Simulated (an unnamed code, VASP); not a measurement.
**Cross-check of SnS2 between VASP and the unnamed code**

One calculation is typed for both programs; each brings its own data sets. How far apart do they land? The structure shown comes from an earlier run, which isn't shown and may have moved the atoms alone.

Main program and level: unnamed code; plane waves, with VASP 6.6.1 beside it; LDA.

### 1. The structure

The structure is trigonal, space group P-3m1 (No. 164). The conventional cell has a = 3.783 Å, b = 3.783 Å, c = 5.317 Å, α = 90.00°, β = 90.00°, γ = 120.00°. Nearest to Sn lie 6 S at 2.64 Å. Nearest to S lie 3 Sn at 2.64 Å. Farther neighbours and most contacts between anions are not listed.

### 2. The unnamed code: elastic constants, LDA

The unnamed code runs on its default PAW (the set named soft_2) files.

Elastic constants are differences of stresses under small strains, so they test the stress and the mesh.

input.yaml reads:

```yaml
crystal:
  lattice:
    - [3.7830232618, 0.0, 0.0]
    - [-1.8915116309, 3.2761942478, 0.0]
    - [0.0, 0.0, 5.3172253913]
  atoms:
    - { symbol: Sn, position: [0.0, 0.0, 0.0] }
    - { symbol: S, position: [0.3333333333, 0.6666666667, 0.2796165503] }
    - { symbol: S, position: [0.6666666667, 0.3333333333, 0.7203834497] }
kpoints:
  mp_grid: { grid: [9, 9, 4] }
hamiltonian:
  xc: lda
scf:
  occupations: { method: fermi_dirac, width: 0.8 }
output:
  forces: true
  stress: true
  eigenvalues: true
elastic:
  mode: relaxed_ion
  stencil: two_point
```

The run is started by

```console
dft run input.yaml --threads 4 --pin off --max-ram 8192MiB --backend cpu --events-out ev --progress --plain --runs-dir out
```

Numbers of over 12 decimals in the logs are rounded to 6 here.

Output:

```text
band count auto-derived: 29 (N_el = 26.0; filled up to band 13; 17 by the electrons, moments and atoms)
Engine: dft, aarch64-unknown-linux-gnu
Pseudopotentials: kind: paw
Pseudopotential: Sn, paw, valence charge 14, recommended cutoff 420 eV (normal), Sn.paw
Pseudopotential: S, paw, valence charge 6, recommended cutoff 420 eV (normal), S.paw
Functional definition: SPW92
  exchange = slater_x
  correlation = pw_c
Crystal: 3 atoms, lattice volume = 65.901 Å³
Basis set: ecut = 420 eV, 1277 PW (Γ)
Bands: 29, of which v1, the nominal top of the filled ones, is band 13 counted from 1 (12 counted from 0)
Symmetry: 12 space group operations
Space group: P-3m1 (ITA 164), of the structure as read, at distance tolerance 4.0e-5 Å
k-points: 43 of 324
Non-local potential: Sn, projectors of the file, l = 0: 2, l = 1: 2, l = 2: 2, l = 3: 2
Non-local potential: S, projectors of the file, l = 0: 2, l = 1: 2, l = 2: 2
PAW form: soft (Blöchl's): semilocal exchange-correlation on the pseudo side does not see the compensation charge
PAW frozen core: Sn, regenerated for the run's functional, and the local potential with it (the file was generated under x = pbe(κ = 0.804, μ = 0.219515), c = pbe(β = 0.066725))
PAW frozen core: S, regenerated for the run's functional, and the local potential with it (the file was generated under x = pbe(κ = 0.804, μ = 0.219515), c = pbe(β = 0.066725))
PAW one-centre angular grid: Sn, 590 points (default); XC on 64 Gauss nodes
PAW one-centre angular grid: S, 110 points (default); XC on 64 Gauss nodes
Initial density: superposition of atomic densities (neutral atoms: chi_scale 0, normalization atom), corrected by the library's trained network
Initial wavefunctions: pseudopotential atomic-orbital guess
Functional: x = slater, c = lda
SCF iter   1: F=—  HF=-7620.759409 eV  |F-HF|=—  |Δ(HF+E_count)|=         —  Δρ=1.42e-2  dr2=1.63e-1  ethr=1.77e-3  ⟨swp⟩=7.6  Hψ=6176  notcnv=0
preconditioner: auto → Kerker (q_TF=auto, 2.337 Å⁻¹)  [metal: Δε(μ)=0.211 eV  Ē_g=21.830 eV  σ=0.800 eV  W_gap=0.07  n_scr=20 (ndim 8)  ℏωp=23.3 eV  f_vac=0.006  D(μ)=1.18/eV (n_scr^D=2)]
SCF iter   2: F=—  HF=-7620.725046 eV  |F-HF|=—  |Δ(HF+E_count)|=   3.44e-2  Δρ=7.96e-3  dr2=4.27e-2  ethr=6.26e-4  ⟨swp⟩=1.0  Hψ=1591  notcnv=0
SCF iter   3: F=—  HF=-7620.712985 eV  |F-HF|=—  |Δ(HF+E_count)|=   1.21e-2  Δρ=1.23e-3  dr2=1.27e-3  ethr=1.64e-4  ⟨swp⟩=1.0  Hψ=1247  notcnv=0
SCF iter   4: F=—  HF=-7620.712697 eV  |F-HF|=—  |Δ(HF+E_count)|=   2.88e-4  Δρ=4.97e-4  dr2=1.47e-4  ethr=4.90e-6  ⟨swp⟩=2.4  Hψ=1857  notcnv=0
SCF iter   5: F=—  HF=-7620.712671 eV  |F-HF|=—  |Δ(HF+E_count)|=   2.62e-5  Δρ=8.58e-5  dr2=4.92e-6  ethr=5.65e-7  ⟨swp⟩=2.4  Hψ=1801  notcnv=0
SCF iter   6: F=—  HF=-7620.712670 eV  |F-HF|=—  |Δ(HF+E_count)|=   1.44e-6  Δρ=2.61e-5  dr2=4.10e-7  ethr=1.89e-8  ⟨swp⟩=2.6  Hψ=1940  notcnv=0
SCF iter   7: F=—  HF=-7620.712671 eV  |F-HF|=—  |Δ(HF+E_count)|=   1.26e-6  Δρ=9.34e-6  dr2=4.44e-8  ethr=1.58e-9  ⟨swp⟩=2.7  Hψ=1893  notcnv=0
SCF iter   8: F=—  HF=-7620.712671 eV  |F-HF|=—  |Δ(HF+E_count)|=   1.97e-8  Δρ=1.69e-6  dr2=2.18e-9  ethr=1.71e-10  ⟨swp⟩=2.0  Hψ=1477  notcnv=0
SCF iter   9: F=—  HF=-7620.712671 eV  |F-HF|=—  |Δ(HF+E_count)|=  7.82e-10  Δρ=2.25e-7  dr2=6.62e-11  ethr=8.40e-12  ⟨swp⟩=2.6  Hψ=1794  notcnv=0
SCF iter  10: F=—  HF=-7620.712671 eV  |F-HF|=—  |Δ(HF+E_count)|=  7.28e-12  Δρ=6.16e-8  dr2=6.35e-12  ethr=2.55e-13 (applied; sched 1.00e-12)  ⟨swp⟩=1.4  Hψ=1384  notcnv=0
SCF iter  11: F=—  HF=-7620.712671 eV  |F-HF|=—  |Δ(HF+E_count)|=  1.82e-12  Δρ=1.50e-8  dr2=4.10e-13  ethr=2.44e-14 (applied; sched 1.00e-12)  ⟨swp⟩=1.4  Hψ=1404  notcnv=0
SCF iter  12: F=-7620.712671 eV  HF=-7620.712671 eV  |F-HF|=1.82e-12  |Δ(HF+E_count)|=  3.64e-12  Δρ=4.91e-9  dr2=2.50e-14  ethr=1.00e-12  ⟨swp⟩=4.9  Hψ=3756  notcnv=0
SCF 1 converged in 12 iterations: F = -7620.712671 eV  dr2 = 2.50e-14
  greatest PAW one-centre occupation: 0.994 electrons in one spin orbital (limit 2), on the Sn atom at site 0 (counted from 0), in its partial waves of l = 2
relax step   1: F+E_penalty+E_count = -7620.71267084 eV  Δ(F+E_penalty+E_count) = +0.000e0 eV  max|allowed force component| = 3.648e-4 eV/Å  Δτ_max = 0.0000 Å  (12 SCF iters, accepted)
[...]
relax step   1: F+E_penalty+E_count = -7620.71264457 eV  Δ(F+E_penalty+E_count) = +0.000e0 eV  max|allowed force component| = 9.874e-3 eV/Å  Δτ_max = 0.0000 Å  (9 SCF iters, accepted)
[...]
relax step   2: F+E_penalty+E_count = -7620.71266651 eV  Δ(F+E_penalty+E_count) = -2.194e-5 eV  max|allowed force component| = 9.885e-5 eV/Å  Δτ_max = 0.0022 Å  (8 SCF iters, accepted)
[...]
relax step   3: F+E_penalty+E_count = -7620.71266652 eV  Δ(F+E_penalty+E_count) = -2.566e-9 eV  max|allowed force component| = 2.518e-7 eV/Å  Δτ_max = 0.0000 Å  (5 SCF iters, accepted)
iter 1 solved again at ethr=1.00e-12 eV; its pass at ethr=3.10e-3 eV (dr2=2.41e-14 eV) is discarded
SCF iter   1: F=—  HF=-7620.712667 eV  |F-HF|=—  |Δ(HF+E_count)|=         —  Δρ=5.90e-9  dr2=2.49e-14  ethr=1.00e-12  ⟨swp⟩=2.6  Hψ=12856  notcnv=0
SCF iter   2: F=-7620.712667 eV  HF=-7620.712667 eV  |F-HF|=2.73e-12  |Δ(HF+E_count)|=  4.55e-12  Δρ=3.87e-9  dr2=1.22e-14  ethr=1.00e-12  ⟨swp⟩=4.1  Hψ=6587  notcnv=0
SCF 29 converged in 2 iterations: F = -7620.712667 eV  dr2 = 1.22e-14
SCF converged after 10 iterations
Free energy (F): -7620.712671 eV
Harris-Foulkes:  -7620.712671 eV  (|F-HF|=1.82e-12)
Internal energy: -7618.185958 eV  (E = F + TS)
E sigma→0 (E₀):  -7619.449314 eV
Entropy (-TS):   -2.526713 eV (-842.238 meV/atom)
Fermi energy:    7.843552 eV
--- Per-component energies (eV) ---
  E_band       = -106.221108
  E_kinetic    = 401.028943
  E_local      = -1346.077668  (includes V_loc(G=0)·N_el)
  E_nonlocal   = 32.584227
  E_hartree    = 723.859978
  E_xc         = -569.891275
  E_vxc        = -272.113379  (∫ρ·V_xc dr)
  E_paw        = -5134.530219  (= ΣΔE_a)
  E_vpaw       = -369.363189  (= ΣTr[D̂ρ^β])
  E_aug_tail   = 0.000003  (compensation charges beyond the density's cutoff)
  E_ewald      = -1725.891239
  E_core_change = 0.731293  (= ΣΔE_core)
  E_smearing   = -2.526713  (= −TS)
  E_closure    = 0.000000  (closes the sum)
  Σ components = -7620.712671   (vs F -7620.712671, Δ=0.00e0)
--- Forces (eV/Å), atoms counted from 1 ---
  atom   1  Sn     0.00000000     0.00000000    -0.00000000
  atom   2  S      0.00000000     0.00000000    -0.00000001
  atom   3  S     -0.00000000    -0.00000000     0.00000001
  max |Σ_I F_I| component: 4.20e-30 eV/Å
--- Stress (GPa, compression-positive) ---
       -0.000676      -0.000000      -0.000000
       -0.000000      -0.000676       0.000000
        0.000000       0.000000      -0.008540
  P = ⅓ Tr σ = -0.0033 GPa (-0.033 kbar)
--- Band table (eV; the first three rows and the last of 43) ---
  k-point 0: bands = [... 9 lower, 5.9768, 6.0398, 6.0398, 7.2567, 7.7643, 9.9927, 11.9515, 11.9515, ... 12 higher]
  k-point 1: bands = [... 9 lower, 5.7956, 5.8193, 6.3040, 6.3040, 8.8609, 10.0607, 11.5754, 11.5754, ... 12 higher]
  k-point 2: bands = [... 9 lower, 5.7268, 5.7268, 6.4617, 6.4617, 9.5456, 10.0076, 11.2486, 11.2486, ... 12 higher]
  k-point 42: bands = [... 9 lower, 2.4933, 3.0291, 6.9524, 6.9524, 9.7407, 11.8135, 11.8135, 13.0166, ... 12 higher]
--- Elastic constants: 3 strain directions × 2 members + reference (group order 12) ---
  dense FFT box of the reference and of every strained cell: 27×27×36
  strains applied: 11, 33, 23; error gains: componentwise 1.00 (the most a stress slope's error grows in a printed constant), spectral 1.41 (1 for all six strains in a standard setting)
  reference relaxed by the batch: 3 steps; max|allowed force component| 3.65e-4 eV/Å at the deck's positions, 5.21e-8 at the last accepted step, 1.48e-8 by the solve of record
  largest displacement 6.4e-5 Å; the constants are those of the deck's cell at these positions:
  atoms:
    - { symbol: Sn, position: [0, 0, 0] }
    - { symbol: S, position: [0.333333, 0.666667, 0.279629] }
    - { symbol: S, position: [0.666667, 0.333333, 0.720371] }
  C = ∂σ_k/∂η_j (tension-positive GPa; Voigt order 11 22 33 23 13 12):
        78.734     29.044     26.232     -5.659      0.000     -0.000
        29.044     78.734     26.232      5.659      0.000     -0.000
        26.226     26.226     33.386     -0.000      0.000      0.000
        -5.658      5.658      0.000     11.728     -0.000     -0.000
         0.000      0.000      0.000      0.000     11.728     -5.658
        -0.000      0.000      0.000     -0.000     -5.659     24.845
  reference stress σ⁰ (GPa):      0.001      0.001      0.009     -0.000     -0.000      0.000
  C* (energy form; C + prestress term) asymmetry max|C*_kj − C*_jk| = 2.278e-3 GPa — a small one proves nothing (zero by symmetry where the batch's group is 432, −43m or m−3m); a large one is finite-difference/SCF noise where every solve meets its electron count
  moduli (Voigt/Reuss/Hill, GPa): K = 39.32/31.91/35.62   G = 16.95/12.88/14.92   E = 39.27   ν = 0.316
  mechanically stable: yes (min eigenvalue of sym C = 9.62 GPa)
  strain η (Voigt 11):  stress-route row diagonal C_11 = 78.73 GPa, energy-path curvature d²(F+E_count+ΔE)/dδ²/Ω₀ = 78.74 GPa
         δ    σ_11 (GPa)             F (eV)   n_scf  n_hpsi   n_pw
    -2.000e-3      -0.1579       -7620.7126106       2   21367   1302   relax 4 steps, max|allowed force component| 1.24e-6 eV/Å
     2.000e-3       0.1570       -7620.7126123       2   21305   1309   relax 3 steps, max|allowed force component| 4.56e-7 eV/Å
  strain η (Voigt 33):  stress-route row diagonal C_33 = 33.39 GPa, energy-path curvature d²(F+E_count+ΔE)/dδ²/Ω₀ = 33.51 GPa
         δ    σ_33 (GPa)             F (eV)   n_scf  n_hpsi   n_pw
    -2.000e-3      -0.0590       -7620.7126558       2    9588   1308   relax 3 steps, max|allowed force component| 3.63e-7 eV/Å
     2.000e-3       0.0745       -7620.7126453       2    9590   1314   relax 3 steps, max|allowed force component| 3.67e-7 eV/Å
  strain η (Voigt 23):  stress-route row diagonal C_44 = 11.73 GPa, energy-path curvature d²(F+E_count+ΔE)/dδ²/Ω₀ = 11.72 GPa
         δ    σ_23 (GPa)             F (eV)   n_scf  n_hpsi   n_pw
    -2.000e-3      -0.0236       -7620.7126667       2   21314   1308   relax 3 steps, max|allowed force component| 5.67e-6 eV/Å
     2.000e-3       0.0233       -7620.7126665       2   21287   1308   relax 3 steps, max|allowed force component| 2.52e-7 eV/Å
```

Wall time 41 s (4 threads of Arm Neoverse V1, shared host); peak memory 0.48 GiB.

In the SCF lines HF is the Harris–Foulkes energy and dr2 the Hartree energy of the density residual, in eV; the loop may stop once dr2 is under the threshold and the program's other checks hold. Hψ counts applications of the Hamiltonian.

[end of part 1 of 2]

[Lines on the potential files, build, host, timing and source positions are cut from VASP's logs without a mark.]

[Logs are printed without paths, hosts, clocks, repeated set-up lines and the standing remarks that a program may print on its own settings, such as how far it seeks lower states.]

[Hosts, paths, dates, database ids (printed as entryN), source tags and the programs' standing remarks are cut or masked in the printed files.]

[VASP runs that did not converge can be left out without a line of their own.]
